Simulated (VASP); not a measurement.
# Gap, carriers and strain in BaS

Aim: the gap of BaS, the masses at its band edges and their response to strain. The start is a cell from a database of measured crystal structures.

Main program and level: VASP 6.6.1; PBE; plane waves and PAW (Ba_sv, S), in the first sound run; inputs show where later runs differ.

**1. Starting point**

Symmetry: Fm-3m, No. 225, cubic system. Conventional cell: a = 6.388 Å, b = 6.388 Å, c = 6.388 Å, α = 90.00°, β = 90.00°, γ = 90.00°. Nearest to Ba lie 6 S at 3.19 Å. Nearest to S lie 6 Ba at 3.19 Å. Farther neighbours and most contacts between anions are not listed.

**2. Relaxation of the atoms**

The cell is kept as given; the atoms are relaxed first, so that no residual force shifts the band edges.

INCAR

```
SYSTEM = BaS
PREC = Accurate
ENCUT = 400
EDIFF = 1E-06
NELM = 100
ISMEAR = 0
SIGMA = 0.02
LREAL = .FALSE.
ALGO = Normal
GGA = PE
NBANDS = 14
LORBIT = 11
LWAVE = .FALSE.
LCHARG = .FALSE.
KPAR = 4
IBRION = 2
NSW = 40
ISIF = 2
EDIFFG = -0.005
```

POSCAR

```
BaS
1.0
    0.0000000000      3.1937500000      3.1937500000
    3.1937500000      0.0000000000      3.1937500000
    3.1937500000      3.1937500000      0.0000000000
Ba S
1 1
Direct
    0.0000000000      0.0000000000      0.0000000000
    0.5000000000      0.5000000000      0.5000000000
```

KPOINTS

```
Automatic mesh
0
Gamma
8 8 8
0 0 0
```

Potentials, in the order of the species: Ba_sv and S (PBE family, release 64).

Command:

```sh
> mpirun -np 4 vasp_std
```

Log:

```text
[banner, memory and clock lines left out]
running    4 mpi-ranks, on    1 nodes
 distrk:  each k-point on    1 cores,    4 groups
 distr:  one band on    1 cores,    1 groups

 POSCAR found type information on POSCAR BaS
 POSCAR found :  2 types and       2 ions
 LDA part: xc-table for (Slater+PW92), standard interpolation
 POSCAR, INCAR and KPOINTS ok, starting setup
 FFT: planning ... GRIDC
 FFT: planning ... GRID_SOFT
 FFT: planning ... GRID
 WAVECAR not read
 entering main loop
       N       E                     dE             d eps       ncg     rms          rms(c)
DAV:   1     0.727888523647E+02    0.72789E+02   -0.58401E+03   812   0.800E+02
DAV:   2    -0.634723929608E+01   -0.79136E+02   -0.71924E+02  1100   0.162E+02
DAV:   3    -0.105758038225E+02   -0.42286E+01   -0.41879E+01  1076   0.394E+01
DAV:   4    -0.106624066615E+02   -0.86603E-01   -0.86560E-01  1016   0.611E+00
DAV:   5    -0.106653522721E+02   -0.29456E-02   -0.29456E-02  1126   0.956E-01    0.481E+00
DAV:   6    -0.101662455046E+02    0.49911E+00   -0.79799E-01   998   0.528E+00    0.333E+00
DAV:   7    -0.101691572086E+02   -0.29117E-02   -0.21403E-01  1060   0.255E+00    0.211E+00
DAV:   8    -0.101822473341E+02   -0.13090E-01   -0.25816E-02   910   0.110E+00    0.213E-01
DAV:   9    -0.101829846145E+02   -0.73728E-03   -0.41581E-03  1040   0.460E-01    0.146E-01
DAV:  10    -0.101838228514E+02   -0.83824E-03   -0.95505E-04   902   0.198E-01    0.425E-02
DAV:  11    -0.101839260061E+02   -0.10315E-03   -0.13431E-04   992   0.692E-02    0.163E-02
DAV:  12    -0.101839298981E+02   -0.38921E-05   -0.75379E-06   968   0.180E-02    0.541E-03
DAV:  13    -0.101839297404E+02    0.15772E-06   -0.41148E-07   762   0.413E-03
   1 F= -.10183930E+02 E0= -.10183930E+02  d E =-.101839E+02
 curvature:   0.00 expect dE= 0.000E+00 dE for cont linesearch  0.000E+00
 trial: gam= 0.00000 g(F)=  0.376E-64 g(S)=  0.000E+00 ort = 0.000E+00 (trialstep = 0.100E+01)
 search vector abs. value=  0.100E-09
 reached required accuracy - stopping structural energy minimisation
```

Wall time 3.4 s (4 MPI ranks of Intel Xeon 6975P-C (Granite Rapids), shared host); peak memory 0.64 GiB; 11 s of CPU time.

The logs omit lines about the potential files and the build; timing stands in the text.

OUTCAR, selected parts (step 2):

```text
ion  position               nearest neighbor table
   1  0.000  0.000  0.000-   2 3.19   2 3.19   2 3.19   2 3.19   2 3.19   2 3.19
   2  0.500  0.500  0.500-   1 3.19   1 3.19   1 3.19   1 3.19   1 3.19   1 3.19

  LATTYP: Found a face centered cubic cell.
 ALAT       =     6.3875000000

 Subroutine GETGRP returns: Found 48 space group operations
 (whereof 48 operations were pure point group operations)

The static configuration has the point symmetry O_h .

 Found     29 irreducible k-points:

   k-points           NKPTS =     29   k-points in BZ     NKDIM =     29   number of bands    NBANDS=     14

   dimension x,y,z NGX =    30 NGY =   30 NGZ =   30
   dimension x,y,z NGXF=    60 NGYF=   60 NGZF=   60

   ENCUT  =  400.0 eV  29.40 Ry    5.42 a.u.   7.37  7.37  7.37*2*pi/ulx,y,z

   NELECT =      16.0000    total number of electrons

 k-points in reciprocal lattice and weights: Automatic mesh
   0.00000000  0.00000000  0.00000000       0.002
   0.12500000  0.00000000  0.00000000       0.016
   0.25000000  0.00000000  0.00000000       0.016
   0.37500000  0.00000000  0.00000000       0.016
   0.50000000  0.00000000  0.00000000       0.008
   0.12500000  0.12500000  0.00000000       0.012
   0.25000000  0.12500000  0.00000000       0.047
   0.37500000  0.12500000  0.00000000       0.047
   0.50000000  0.12500000  0.00000000       0.047
[...]
-0.37500000  0.50000000  0.12500000       0.023
  -0.25000000  0.50000000  0.25000000       0.012

 average (electrostatic) potential at core
       1 -36.7256       2 -87.6784

 E-fermi :   1.5754

 k-point     1 :       0.0000    0.0000    0.0000
  band No.  band energies     occupation
    ...
      4      -9.6750      2.00000
      5      -8.9071      2.00000
      6       1.4540      2.00000
      7       1.4540      2.00000
      8       1.4540      2.00000
      9       5.0516      0.00000
     10       5.3222      0.00000
     11       5.3222      0.00000
     12       5.3222      0.00000
     13       6.2489      0.00000
    ...

 k-point     2 :       0.1250    0.0000    0.0000
  band No.  band energies     occupation
    ...
      4      -9.6807      2.00000
      5      -8.5902      2.00000
      6       1.0451      2.00000
      7       1.2437      2.00000
      8       1.2438      2.00000
      9       5.3187      0.00000
     10       5.5557      0.00000
     11       5.5557      0.00000
     12       5.6588      0.00000
     13       6.7034      0.00000
    ...

 k-point     3 :       0.2500    0.0000    0.0000
  band No.  band energies     occupation
    ...
      4      -9.6943      2.00000
      5      -8.1276      2.00000
      6       0.3059      2.00000
      7       0.8276      2.00000
      8       0.8276      2.00000
      9       5.5560      0.00000
     10       6.2082      0.00000
     11       6.2082      0.00000
     12       6.8384      0.00000
     13       7.8423      0.00000
    ...

  Total        0.5806537      0.5806537      0.5806537      0.0000000      0.0000000     -0.0000000
  in kB       14.2789098     14.2789098     14.2789098      0.0000000      0.0000000     -0.0000000
  external PRESSURE =      14.2789098 kB  Pullay stress =       0.0000000 kB

  energy-cutoff  :      400.00
  volume of cell :       65.15
      direct lattice vectors                 reciprocal lattice vectors
     0.000000000  3.193750000  3.193750000    -0.156555773  0.156555773  0.156555773
     3.193750000  0.000000000  3.193750000     0.156555773 -0.156555773  0.156555773
     3.193750000  3.193750000  0.000000000     0.156555773  0.156555773 -0.156555773

 POSITION                                       TOTAL-FORCE (eV/Angst)
 -----------------------------------------------------------------------------------
      0.00000      0.00000      0.00000         0.000000     -0.000000      0.000000
      3.19375      3.19375      3.19375        -0.000000      0.000000     -0.000000
 -----------------------------------------------------------------------------------
    total drift:                               -0.000000      0.000000      0.000000

  FREE ENERGIE OF THE ION-ELECTRON SYSTEM (eV)
  ---------------------------------------------------
  free  energy   TOTEN  =       -10.1839297404 eV

  energy  without entropy=      -10.1839297404  energy(sigma->0) =      -10.18392974

 reached required accuracy - stopping structural energy minimisation

 total charge
# of ion       s       p       d       tot
------------------------------------------
    1        2.011   5.620   0.278   7.908
    2        1.321   2.429   0.000   3.750
--------------------------------------------------
tot          3.332   8.048   0.278  11.657

[... 3 further parts left out ...]
```

The gap is read on the k-mesh alone, so it is an upper bound where the band edges lie off the mesh. Harder data sets than Ba_sv exist (the GW ones), and pressures, volumes and forces can shift noticeably with them. The run keeps the 48 symmetry operations of its start, so it cannot find a distortion of lower symmetry.

The forces vanish from the start, and no atom moves.

Numbers from this step:

| Property | Result |
| --- | --- |
| SCF cycles | 13 |
| electrons | 16 |
| bands | 14 |
| irreducible k-points | 29 |
| symmetry operations | 48 |
| free energy (TOTEN) | -10.18 eV |
| Fermi energy | 1.575 eV |
| pressure | 1.428 GPa |
| metallic | no |
| valence top at k | 0, 0, 0 |
| conduction bottom at k | 0.5, 0.5, 0 |
| least direct gap at k | 0.5, 0.5, 0 |
| gap on the k-mesh | 2.107 eV |
| least direct gap on the k-mesh | 2.243 eV |

**3. Bands on a dense mesh**

A dense even mesh and a path are solved together, since either alone can miss a band edge.

INCAR, as its differences from that of step 2:

```diff
@@ -10,3 +10,3 @@
 GGA = PE
-NBANDS = 14
+NBANDS = 20
 LORBIT = 11
@@ -15,5 +15,2 @@
 KPAR = 4
-IBRION = 2
-NSW = 40
 ISIF = 2
-EDIFFG = -0.005
```

POSCAR is that of step 2.

KPOINTS

```
Automatic mesh
0
Gamma
12 12 12
0 0 0
```

KPOINTS_OPT

```
Line mode
24
Line-mode
Reciprocal
  0.00000000   0.00000000   0.00000000 GAMMA
  0.50000000   0.00000000   0.50000000 X

  0.50000000   0.00000000   0.50000000 X
  0.50000000   0.25000000   0.75000000 W

  0.50000000   0.25000000   0.75000000 W
  0.37500000   0.37500000   0.75000000 K

  0.37500000   0.37500000   0.75000000 K
  0.00000000   0.00000000   0.00000000 GAMMA

  0.00000000   0.00000000   0.00000000 GAMMA
  0.50000000   0.50000000   0.50000000 L

  0.50000000   0.50000000   0.50000000 L
  0.62500000   0.25000000   0.62500000 U

  0.62500000   0.25000000   0.62500000 U
  0.50000000   0.25000000   0.75000000 W

  0.50000000   0.25000000   0.75000000 W
  0.50000000   0.50000000   0.50000000 L

  0.50000000   0.50000000   0.50000000 L
  0.37500000   0.37500000   0.75000000 K

  0.62500000   0.25000000   0.62500000 U
  0.50000000   0.00000000   0.50000000 X
```

Command:

```sh
> mpirun -np 4 vasp_std
```

Log:

```text
[... set-up lines as in an earlier step ...]
 entering main loop
       N       E                     dE             d eps       ncg     rms          rms(c)
DAV:   1     0.650137976946E+02    0.65014E+02   -0.55409E+03  2880   0.562E+02
DAV:   2    -0.707939279412E+01   -0.72093E+02   -0.65837E+02  3784   0.131E+02
DAV:   3    -0.106070972210E+02   -0.35277E+01   -0.34979E+01  3784   0.271E+01
DAV:   4    -0.106638737144E+02   -0.56776E-01   -0.56747E-01  3640   0.345E+00
DAV:   5    -0.106653685564E+02   -0.14948E-02   -0.14948E-02  3556   0.479E-01    0.481E+00
DAV:   6    -0.101672256586E+02    0.49814E+00   -0.39171E-01  3272   0.370E+00    0.334E+00
DAV:   7    -0.101691451438E+02   -0.19195E-02   -0.16170E-01  3776   0.184E+00    0.206E+00
DAV:   8    -0.101845582806E+02   -0.15413E-01   -0.22339E-02  3332   0.892E-01    0.379E-01
DAV:   9    -0.101830561104E+02    0.15022E-02   -0.26043E-03  3312   0.300E-01    0.127E-01
DAV:  10    -0.101839273803E+02   -0.87127E-03   -0.11505E-03  3088   0.169E-01    0.231E-02
DAV:  11    -0.101839435650E+02   -0.16185E-04   -0.45685E-05  3656   0.332E-02    0.948E-03
DAV:  12    -0.101839461114E+02   -0.25464E-05   -0.40448E-06  3236   0.974E-03    0.577E-03
DAV:  13    -0.101839463731E+02   -0.26170E-06   -0.12649E-06  3176   0.535E-03
   1 F= -.10183946E+02 E0= -.10183946E+02  d E =-.978252E-16
 Start KPOINTS_OPT (optional k-point list driver)
k-point batch [1-72\240]
       N       E                     dE             ncg
DAV:   1    -0.335256795766E+04   -0.31114E+05     2880
DAV:   2    -0.841890238256E+04   -0.50663E+04     3764
DAV:   3    -0.866318335178E+04   -0.24428E+03     3848
DAV:   4    -0.866711677712E+04   -0.39334E+01     3548
DAV:   5    -0.866721766173E+04   -0.10088E+00     3600
DAV:   6    -0.866722068033E+04   -0.30186E-02     3576
DAV:   7    -0.866722078060E+04   -0.10026E-03     3524
DAV:   8    -0.866722078401E+04   -0.34122E-05     2424
DAV:   9    -0.866722078428E+04   -0.27281E-06     1924
[...]
k-point batch [217-240\240]
       N       E                     dE             ncg
DAV:   1     0.194363511790E+05   -0.12042E+05      960
DAV:   2     0.177861469797E+05   -0.16502E+04     1256
DAV:   3     0.177027468922E+05   -0.83400E+02     1252
DAV:   4     0.177014544076E+05   -0.12925E+01     1196
DAV:   5     0.177014220624E+05   -0.32345E-01     1200
DAV:   6     0.177014211227E+05   -0.93974E-03     1244
DAV:   7     0.177014210921E+05   -0.30517E-04     1168
DAV:   8     0.177014210911E+05   -0.10062E-05      856
DAV:   9     0.177014210910E+05   -0.93154E-07      704
```

Wall time 20 s (4 MPI ranks); peak memory 0.9 GiB; 78 s of CPU time.

Parts of OUTCAR (step 3):

```text
The static configuration has the point symmetry O_h .

 Found     72 irreducible k-points:

   k-points           NKPTS =     72   k-points in BZ     NKDIM =     72   number of bands    NBANDS=     20

   NELECT =      16.0000    total number of electrons

 E-fermi :   1.5560

 k-point     1 :       0.0000    0.0000    0.0000
  band No.  band energies     occupation
    ...
      4      -9.6751      2.00000
      5      -8.9072      2.00000
      6       1.4539      2.00000
      7       1.4539      2.00000
      8       1.4539      2.00000
      9       5.0516      0.00000
     10       5.3221      0.00000
     11       5.3221      0.00000
     12       5.3221      0.00000
     13       6.2488      0.00000
    ...

 k-point     2 :       0.0833    0.0000    0.0000
  band No.  band energies     occupation
    ...
      4      -9.6777      2.00000
      5      -8.7402      2.00000
      6       1.2548      2.00000
      7       1.3541      2.00000
      8       1.3541      2.00000
      9       5.2663      0.00000
     10       5.3889      0.00000
     11       5.4273      0.00000
     12       5.4273      0.00000
     13       6.4569      0.00000
    ...

  Total        0.5819018      0.5819018      0.5819018     -0.0000000      0.0000000      0.0000000
  in kB       14.3096014     14.3096014     14.3096014     -0.0000000      0.0000000      0.0000000
  external PRESSURE =      14.3096014 kB  Pullay stress =       0.0000000 kB

 POSITION                                       TOTAL-FORCE (eV/Angst)
 -----------------------------------------------------------------------------------
      0.00000      0.00000      0.00000        -0.000000      0.000000      0.000000
      3.19375      3.19375      3.19375         0.000000     -0.000000     -0.000000
 -----------------------------------------------------------------------------------
    total drift:                               -0.000000      0.000000      0.000000

  FREE ENERGIE OF THE ION-ELECTRON SYSTEM (eV)
  ---------------------------------------------------
  free  energy   TOTEN  =       -10.1839463731 eV

  energy  without entropy=      -10.1839463731  energy(sigma->0) =      -10.18394637

[... 7 parts as in an earlier step ...]

[... 6 further parts left out ...]
```

Numbers from this step:

```yaml
bands: 20
irreducible_k_points: 72
fermi_energy: 1.556 eV
pressure: 1.431 GPa
least_gap_on_mesh_and_path: 2.107 eV
least_direct_gap_on_mesh_and_path: 2.244 eV
```

The electronic bands at the labelled points (eV, zero at the valence-band top; v1 is the highest filled band, c1 the lowest empty one):

```
          point     v3     v2     v1    c1    c2    c3    c4
              Γ   0.00   0.00   0.00  3.60  3.87  3.87  3.87
0.52 of the way  -1.29  -0.17  -0.17  2.74  4.77  5.33  5.87
              X  -0.52  -0.14  -0.14  2.11  5.94  6.03  7.49
0.48 of the way  -0.63  -0.53  -0.30  2.71  6.09  6.25  6.84
              W  -1.12  -0.49  -0.49  4.29  4.29  6.30  6.88
0.48 of the way  -1.05  -0.53  -0.52  3.59  5.19  6.40  7.00
              K  -0.95  -0.61  -0.54  3.29  5.96  6.60  6.76
0.48 of the way  -1.45  -0.92  -0.35  4.12  4.79  5.06  6.00
              Γ   0.00   0.00   0.00  3.60  3.87  3.87  3.87
0.48 of the way  -1.09  -0.59  -0.59  4.07  4.68  4.68  5.28
              L  -1.94  -1.09  -1.09  5.54  5.69  6.31  6.31
0.52 of the way  -1.54  -0.92  -0.82  4.50  5.41  6.33  6.95
              U  -0.95  -0.61  -0.54  3.29  5.96  6.60  6.76
0.52 of the way  -1.05  -0.53  -0.52  3.59  5.19  6.40  7.00
              W  -1.12  -0.49  -0.49  4.29  4.29  6.30  6.88
0.48 of the way  -1.45  -0.84  -0.77  4.65  4.83  6.70  6.86
              L  -1.94  -1.09  -1.09  5.54  5.69  6.31  6.31
0.52 of the way  -1.54  -0.92  -0.82  4.50  5.41  6.33  6.95
              K  -0.95  -0.61  -0.54  3.29  5.96  6.60  6.76
      jump to U  -0.95  -0.61  -0.54  3.29  5.96  6.60  6.76
0.52 of the way  -0.53  -0.39  -0.27  2.42  6.28  6.30  6.91
              X  -0.52  -0.14  -0.14  2.11  5.94  6.03  7.49
```

Of the projections kept (Ba, S), the largest for each band there; the rest of the weight can lie on other orbitals:

```
point      v3      v2      v1       c1       c2       c3       c4
    Γ  S 0.97  S 0.97  S 0.97  Ba 0.50  Ba 1.00  Ba 1.00  Ba 1.00
    X  S 0.79  S 0.90  S 0.90  Ba 1.00  Ba 1.00  Ba 0.79  Ba 1.00
    W  S 0.85  S 0.81  S 0.81  Ba 0.80  Ba 0.80  Ba 0.87  Ba 1.00
    K  S 0.82  S 0.84  S 0.79  Ba 0.86  Ba 0.77  Ba 0.86  Ba 1.00
    Γ  S 0.97  S 0.97  S 0.97  Ba 0.50  Ba 1.00  Ba 1.00  Ba 1.00
    L  S 0.80  S 0.80  S 0.80  Ba 0.67  Ba 0.77  Ba 0.93  Ba 0.93
```

The electronic bands as a text plot (rows in eV, shown from -1.9 to 8.1 only):

```
    7.9 |       +            +               + +     +      +++
    7.5 |       ++++++++ +  +                 +  ++++        + ++
    7.1 |   +  +  + +++++     +        +    +  ++++++++   ++  ++
    6.6 |     +    +    ++   +        +    + ++++   ++ + +  +++
    6.2 |  +      ++++++  +++ ++        ++++++   +++  ++++++  +++
    5.8 |    + ++++     ++ + + +     + ++++   ++        +    +  +
    5.4 | +  +++    +  +  + + + +   + ++ +++++  +     +++++++
    5.0 |+++++       +     + ++  +++ ++ +  +     +   ++   +
    4.5 |  ++         +     + +++    + +    +      +++     +
    4.1 | ++          +   +  +++++ ++++      +    ++
    3.7 |++          + + +     ++++++         +  +          +
    3.3 |  ++       +   +                      ++            +
    2.9 |    +                                                +
    2.5 |     ++   +                                           +
    2.0 |       +++                                             +
    1.6 |
    1.2 |
    0.8 |
    0.4 |
   -0.1 |***********           ******                           *
   -0.5 | *     *****************   ***       *******       *****
   -0.9 |  *   *    ** *********     * ***********  ***********
   -1.3 |   ***       *   *  **       *      **   ****     **
   -1.7 |                  **          ******         *****
         Γ       X    W  K        Γ      L     U  W     L   K|U X
```

At this level the gap is 2.11 eV.

On this path the gap is indirect, 2.11 eV, with the valence top at Γ and the conduction bottom at X. The least direct gap is 2.24 eV.

(Continued in part 2 of 9.)

[Lines on the potential files, build, host, timing and source positions are cut from VASP's logs without a mark.]

[Logs are printed without paths, hosts, clocks, repeated set-up lines and the standing remarks that a program may print on its own settings, such as how far it seeks lower states.]

[Hosts, paths, dates, database ids (printed as entryN), source tags and the programs' standing remarks are cut or masked in the printed files.]

[In band tables of VASP the shares of atoms and orbitals are scaled to a sum of 1 inside the atoms' spheres.]
